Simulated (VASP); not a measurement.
# LaCoPO: structure and properties in VASP, part 2 of 2

What structure and properties does PBE + D3(BJ) + U give LaCoPO, and how near are they to the measured ones? The start is a computed cell from the Materials Project.

VASP 6.6.1; PBE with D3(BJ), DFT+U (Co d 3 eV), spin-polarised from a ferromagnetic start; plane waves and PAW (La, Co, P, O).

Still holding for the runs below: The magnetic state follows from one typed start and may not be the lowest.

So far, moment of the cell, from the last line of the log (μB): 1.36 in steps 2, 3 and 5. The relaxed cell has a = 3.960, c = 8.087 Å (conventional setting).

## (6) Density of states (PBE + D3(BJ) + U)

Here the states are counted by energy and projected on the atoms. The mesh is finer than in the run before.

INCAR reads:

```
SYSTEM = LaCoPO
PREC = Accurate
ENCUT = 520
EDIFF = 1E-06
NELM = 150
ISMEAR = -5
SIGMA = 0.05
LREAL = .FALSE.
ALGO = Normal
GGA = PE
IVDW = 12
NBANDS = 56
ISPIN = 2
MAGMOM = -0.003 -0.003 0.739 0.739 -0.001 -0.001 -0.003 -0.003
LDAU = .TRUE.
LDAUTYPE = 2
LDAUL = -1 2 -1 -1
LDAUU = 0 3 0 0
LDAUJ = 0 0 0 0
LDAUPRINT = 1
LASPH = .TRUE.
LMAXMIX = 6
AMIX = 0.2
BMIX = 1E-04
AMIX_MAG = 0.8
BMIX_MAG = 1E-04
LORBIT = 11
LWAVE = .FALSE.
LCHARG = .FALSE.
KPAR = 4
NEDOS = 2001
```

POSCAR reads:

```
LaCoPO
1.0
    3.9602040739      0.0000000000      0.0000000000
    0.0000000000      3.9602040739      0.0000000000
    0.0000000000      0.0000000000      8.0870311292
La Co P O
2 2 2 2
Direct
    0.0000000000      0.5000000000      0.8445631457
    0.5000000000      0.0000000000      0.1554368543
    0.5000000000      0.5000000000      0.5000000000
    0.0000000000      0.0000000000      0.5000000000
    0.5000000000      0.0000000000      0.6201900875
    0.0000000000      0.5000000000      0.3798099125
    0.0000000000      0.0000000000      0.0000000000
    0.5000000000      0.5000000000      0.0000000000
```

KPOINTS reads:

```
Automatic mesh
0
Gamma
7 7 4
0 0 0
```

Potentials, in the order of the species: La, Co, P and O (PBE family, release 64).

Run with:

```sh
$ mpirun -np 4 vasp_std
```

It took 2.4 min on 4 MPI ranks of Intel Xeon Platinum 8559C (Emerald Rapids), shared host; peak memory 2 GiB.

With tetrahedra the forces and stress of a metal are not exact derivatives of the energy.

This step gave:

| Item | Value |
| --- | --- |
| SCF cycles | 21 |
| irreducible k-points | 30 |
| free energy (TOTEN) | -58.1801 eV |
| Fermi energy | 8.716 eV |
| pressure | -0.03717 GPa |
| moment of the cell, from the last line of the log | 1.387 μB |
| DOS at the Fermi level | 1.686 states/eV/cell |

The density of states has structure finer than the step of the table below, so its rows give means over 0.5 eV, whole bins alone (the curve runs from -12.0 to 3.13 eV). Peaks (eV: height): total down -3.95: 7.16, -3.70: 10.0, -1.84: 10.6, -1.68: 7.67; total up -4.46: 8.31, -3.95: 8.49, -2.52: 5.54, -2.01: 6.35; Co d up -3.87: 2.66, -2.18: 4.84, -2.01: 5.26, -1.84: 3.05; Co d down -1.84: 8.51, -1.68: 6.18, -1.17: 4.65, 1.11: 4.37; O p up -4.46: 1.80, -4.04: 2.08, -3.11: 1.67, -2.52: 2.30.

States under -12.0 eV and over 3.1 eV are left out. The density of states by energy, zero at the Fermi level; means over each step; 7 of 18 lines; values in states/eV/cell:

```
energy (eV)  total down  total up  Co d up  Co d down   O p up  O p down   P p up
      -11.5       0.661     0.660   0.0185     0.0168  0.00145   0.00147  0.00630
      -11.0       0.843     0.848   0.0347     0.0316  0.00126   0.00124  0.00661
      -10.5        2.12      2.12    0.190      0.177  0.00209   0.00213  0.00659
      -10.0           0         0        0          0        0         0        0
       -9.5           0         0        0          0        0         0        0
       -9.0           0         0        0          0        0         0        0
       -8.5           0         0        0          0        0         0        0
       -8.0           0         0        0          0        0         0        0
       -7.5           0         0        0          0        0         0        0
       -7.0           0         0        0          0        0         0        0
       -6.5           0     0.150   0.0398          0  0.00106         0   0.0267
       -6.0       0.237     0.869    0.239     0.0289   0.0117   0.00465    0.153
       -5.5        1.20      1.31    0.354      0.158   0.0423    0.0443    0.227
       -5.0        2.11      1.59    0.424      0.303   0.0975     0.157    0.256
       -4.5        3.18      5.14     1.40      0.358     1.06     0.949    0.472
       -4.0        5.85      6.88     1.93       1.01     1.64      1.71    0.652
       -3.5        5.59      4.36     1.15       1.42     1.23      1.16    0.312
       -3.0        3.83      4.01     1.17      0.570     1.34      1.40    0.163
       -2.5        2.09      4.50     2.32      0.128     1.16      1.21   0.0626
       -2.0        2.31      4.26     3.56       1.85   0.0975    0.0387   0.0674
       -1.5        4.79      2.16     1.51       3.81   0.0545    0.0615    0.125
       -1.0        3.65      2.31     1.42       2.86   0.0398    0.0485    0.181
       -0.5        1.43      1.42    0.695      0.824   0.0281    0.0270    0.149
        0.0       0.786      1.15    0.460      0.336   0.0245    0.0219    0.144
        0.5       0.793      1.48    0.513      0.286   0.0343    0.0231    0.202
        1.0        2.82      1.42    0.436       1.72   0.0296    0.0355    0.209
        1.5        2.88     0.909    0.219       1.47   0.0231    0.0377    0.136
        2.0       0.587     0.339   0.0855      0.188  0.00677    0.0108   0.0527
        2.5       0.984      1.14    0.108      0.157   0.0194    0.0146   0.0237
```

Force by atom:

| atom | x (eV/Å) | y (eV/Å) | z (eV/Å) | size |
| --- | --- | --- | --- | --- |
| La1 | 0.0000 | 0.0000 | -0.0056 | 0.0056 |
| La2 | 0.0000 | 0.0000 | 0.0056 | 0.0056 |
| Co3 | 0.0000 | 0.0000 | 0.0000 | 0.0000 |
| Co4 | 0.0000 | 0.0000 | 0.0000 | 0.0000 |
| P5 | 0.0000 | 0.0000 | 0.0795 | 0.0795 |
| P6 | 0.0000 | 0.0000 | -0.0795 | 0.0795 |
| O7 | 0.0000 | 0.0000 | 0.0000 | 0.0000 |
| O8 | 0.0000 | 0.0000 | 0.0000 | 0.0000 |

The finer mesh and the other smearing move the Fermi level by -0.06 eV from the 5×5×3 run, one measure of the sampling error in the zero of the bands above. Of the states within 0.3 eV of the Fermi level, the largest shares in the PAW spheres are Co d 41 %, P p 11 % and Co p 6 %. The rest lies in smaller channels or between the spheres.

## (7) Zone-centre phonons (PBE + D3(BJ) + U)

Zone-centre modes test whether the atoms sit at a minimum within this cell. IBRION = 6 takes the force constants from differences of forces between displaced cells, so the forces must be tight.

INCAR, as its differences from that of step 6:

```diff
@@ -3,6 +3,6 @@
 ENCUT = 520
-EDIFF = 1E-06
+EDIFF = 1E-08
 NELM = 150
-ISMEAR = -5
-SIGMA = 0.05
+ISMEAR = 1
+SIGMA = 0.2
 LREAL = .FALSE.
@@ -11,3 +11,3 @@
 IVDW = 12
-NBANDS = 56
+NBANDS = 44
 ISPIN = 2
@@ -30,2 +30,6 @@
 KPAR = 4
-NEDOS = 2001
+IBRION = 6
+NFREE = 2
+POTIM = 0.015
+ISIF = 2
+NSW = 1
```

POSCAR is that of step 6.

KPOINTS reads:

```
Automatic mesh
0
Gamma
8 8 4
0 0 0
```

Run with:

```sh
$ mpirun -np 4 vasp_std
```

Wall time 57 min (4 MPI ranks); peak memory 5.4 GiB; 3.8 h of CPU time.

The last energy, forces, stress and levels in OUTCAR belong to the last displaced cell, not to the cell of POSCAR.

Numbers from this step:

| Quantity | Value |
| --- | --- |
| bands | 44 |
| irreducible k-points | 45 |
| pressure of the cell | -0.03982 GPa |
| largest force of the cell | 0.09332 eV/Å |

The modes at Γ (shares of kinetic energy by element, %):

```
mode  frequency (cm⁻¹)  symmetry  La %  Co %  P %  O %
   1              -0.8  acoustic    58    23   12    7
   2              -0.8  acoustic    58    23   12    7
   3              -0.4  acoustic    57    24   13    7
   4              80.0        Eu    33    46   18    3
   5              80.0        Eu    33    46   18    3
   6             122.3       A2u    37    40   23    1
   7             123.4        Eg    99     0    0    1
   8             123.4        Eg    99     0    0    1
   9             161.1        Eg     0    76   24    0
  10             161.1        Eg     0    76   24    0
  11             206.9       A1g    99     0    1    0
  12             208.0        Bg     0    98    0    2
  13             300.2        Bg     0     2    0   98
  14             300.9       A2u     0    36   60    4
  15             331.5        Eu     9     0    0   90
  16             331.5        Eu     9     0    0   90
  17             335.1       A1g     1     0   99    0
  18             354.8        Eu     0    31   69    0
  19             354.8        Eu     0    31   69    0
  20             365.9        Eg     0    24   76    0
  21             365.9        Eg     0    24   76    0
  22             435.8       A2u     6     0    5   89
  23             463.6        Eg     1     0    0   99
  24             463.6        Eg     1     0    0   99
```

Displacements in mode 5 (80.0 cm⁻¹), the largest set to 1:
```
La1  0.02  0.55  0.00
La2  0.02  0.55  0.00
Co3 -0.03 -1.00  0.00
Co4 -0.03 -1.00  0.00
P5  -0.03 -0.87  0.00
P6  -0.03 -0.87  0.00
O7   0.02  0.48  0.00
O8   0.02  0.48  0.00
```

Displacements in mode 7 (123.4 cm⁻¹), the largest set to 1:
```
La1  0.47  1.00  0.00
La2 -0.47 -1.00  0.00
Co3 -0.01  0.02  0.00
Co4  0.01 -0.02  0.00
P5   0.03  0.06  0.00
P6  -0.03 -0.06  0.00
O7  -0.10  0.22  0.00
O8   0.10 -0.22  0.00
```

The three acoustic modes lie within 0.8 cm⁻¹ of zero, and all others are real. By the characters of their eigenvectors the optical modes sort into (cm⁻¹) Raman active: Eg 123, Eg 161, A1g 207, Bg 208, Bg 300, A1g 335, Eg 366, Eg 464; infrared active: Eu 80, A2u 122, A2u 301, Eu 332, Eu 355, A2u 436. B labels carry no number here, since it depends on the setting of the axes. With a centre of inversion no mode is active in both.

## (8) Band structure (PBE + D3(BJ) + U), changed input

The mesh alone shows little of the dispersion and can miss band extrema, so KPOINTS_OPT adds a path through the symmetry points after the self-consistent cycle. Some settings are moved from the usual, to see what they do.

INCAR, as its differences from that of step 7:

```diff
@@ -3,6 +3,6 @@
 ENCUT = 520
-EDIFF = 1E-08
+EDIFF = 1E-06
 NELM = 150
-ISMEAR = 1
-SIGMA = 0.2
+ISMEAR = 0
+SIGMA = 0.05
 LREAL = .FALSE.
@@ -11,3 +11,3 @@
 IVDW = 12
-NBANDS = 44
+NBANDS = 56
 ISPIN = 2
@@ -30,6 +30 @@
 KPAR = 4
-IBRION = 6
-NFREE = 2
-POTIM = 0.015
-ISIF = 2
-NSW = 1
```

POSCAR is that of step 7.

KPOINTS reads:

```
Automatic mesh
0
Gamma
2 2 1
0 0 0
```

KPOINTS_OPT reads:

```
Line mode
12
Line-mode
Reciprocal
  0.00000000   0.00000000   0.00000000 GAMMA
  0.00000000   0.50000000   0.00000000 X

  0.00000000   0.50000000   0.00000000 X
  0.50000000   0.50000000   0.00000000 M

  0.50000000   0.50000000   0.00000000 M
  0.00000000   0.00000000   0.00000000 GAMMA

  0.00000000   0.00000000   0.00000000 GAMMA
  0.00000000   0.00000000   0.50000000 Z

  0.00000000   0.00000000   0.50000000 Z
  0.00000000   0.50000000   0.50000000 R

  0.00000000   0.50000000   0.50000000 R
  0.50000000   0.50000000   0.50000000 A

  0.50000000   0.50000000   0.50000000 A
  0.00000000   0.00000000   0.50000000 Z

  0.00000000   0.50000000   0.00000000 X
  0.00000000   0.50000000   0.50000000 R

  0.50000000   0.50000000   0.00000000 M
  0.50000000   0.50000000   0.50000000 A
```

Run with:

```sh
$ mpirun -np 4 vasp_std
```

Elapsed: 4.4 min, on 4 MPI ranks; peak memory 1.3 GiB; 17 min of CPU time.

The run converged; its settings lie outside those of the reference runs, so its numbers are set aside.

Against the sound run on this cell (band structure (PBE + D3(BJ) + U)) the energy at zero smearing moves by -27.8 meV an atom and the pressure by -1.85 GPa.

Settings moved from the usual: k-mesh = 2×2×1.

The mesh holds 3 irreducible points against 12.

## (9) Bands along the symmetry lines (PBE + D3(BJ) + U), changed input

This run is made with a changed input; what comes of it follows.

INCAR, as its differences from that of step 8:

```diff
@@ -4,3 +4,3 @@
 EDIFF = 1E-06
-NELM = 150
+NELM = 63
 ISMEAR = 0
@@ -11,3 +11,3 @@
 IVDW = 12
-NBANDS = 56
+NBANDS = 30
 ISPIN = 2
```

POSCAR is that of step 8.

KPOINTS reads:

```
Automatic mesh
0
Gamma
5 5 3
0 0 0
```

KPOINTS_OPT is that of step 8.

Run with:

```sh
$ mpirun -np 4 vasp_std
```

The job ended after 5 s (4 MPI ranks).

The input was rejected at the start.

VASP's message: “The number of bands is not sufficient to hold all electrons. I am sorry, but this calculation does not make sense. If you want to”. No number of this run is used.

The fault in the input: too few bands (NBANDS = 30). Raise NBANDS over half the electron count, with some empty bands.

## (10) Summary of results

```yaml
relaxed_volume: 15.85 Å³/atom
relaxed_conventional_cell_a_b_c: 3.960, 3.960, 8.087 Å
space_group_after_relaxing_within_0p02_a: P4/nmm (No. 129)
moment_of_the_cell_7x7x4_mesh: 1.39 μB
largest_site_moment_7x7x4_mesh: 0.744 μB on Co3
band_gap: none, a metal
dos_at_the_fermi_level: 1.69 states/eV/cell
highest_zone_centre_mode: 464 cm⁻¹
```

In words: With PBE + D3(BJ) + U, LaCoPO relaxes to 15.85 Å³/atom in space group P4/nmm, comes out as a metal and keeps moments of up to 0.744 μB (7×7×4 mesh). Band structure (PBE + D3(BJ) + U), spin up: Of the bands kept, 4 cross the Fermi level on this path. Band structure (PBE + D3(BJ) + U), spin down: Of the bands kept, 2 cross the Fermi level on this path. Zone-centre phonons (PBE + D3(BJ) + U): The highest mode in this list at Γ, 463.6 cm⁻¹, is mostly motion of O (99 % of the kinetic energy). Spin-orbit coupling is left out, and with elements this heavy it would split and shift bands near the Fermi level. The k-sampling is coarse for a metal, so the Fermi level, moments, pressures and the shape of the cell carry errors. Only the typed magnetic starts were tried, so the magnetic ground state may differ and with it the other results. Modes at Γ alone can't show that the crystal is stable at other wave vectors. No search among competing phases was made, and a listed structure need not be the one stable at ambient conditions. All values are for a static lattice at zero temperature.

Calculation against experiment:

| quantity | measured | PBE with D3(BJ), DFT+U |
| --- | --- | --- |
| lattice constant c (Å) | 8.365 | 8.087 (-3.3 %) |
| moment of Co (spin moment of the cell, by atom) (μB) | 0.3 | 0.69 (+131.2 %) |

Measured values from arxiv:1212.5087 (2012).

**Verdict.** The lattice constant c is off by -3.3 %. The moment of Co is off by +131.2 %. Zero-point motion and thermal expansion (measured at up to 300 K) are not in the computed lattice constants.

[Lines on the potential files, build, host, timing and source positions are cut from VASP's logs without a mark.]

[Logs are printed without paths, hosts, clocks, repeated set-up lines and the standing remarks that a program may print on its own settings, such as how far it seeks lower states.]

[Hosts, paths, dates, database ids (printed as entryN), source tags and the programs' standing remarks are cut or masked in the printed files.]

[A measured line is paired with the nearest computed mode of its activity, which favours agreement.]

[In band tables of VASP the shares of atoms and orbitals are scaled to a sum of 1 inside the atoms' spheres.]
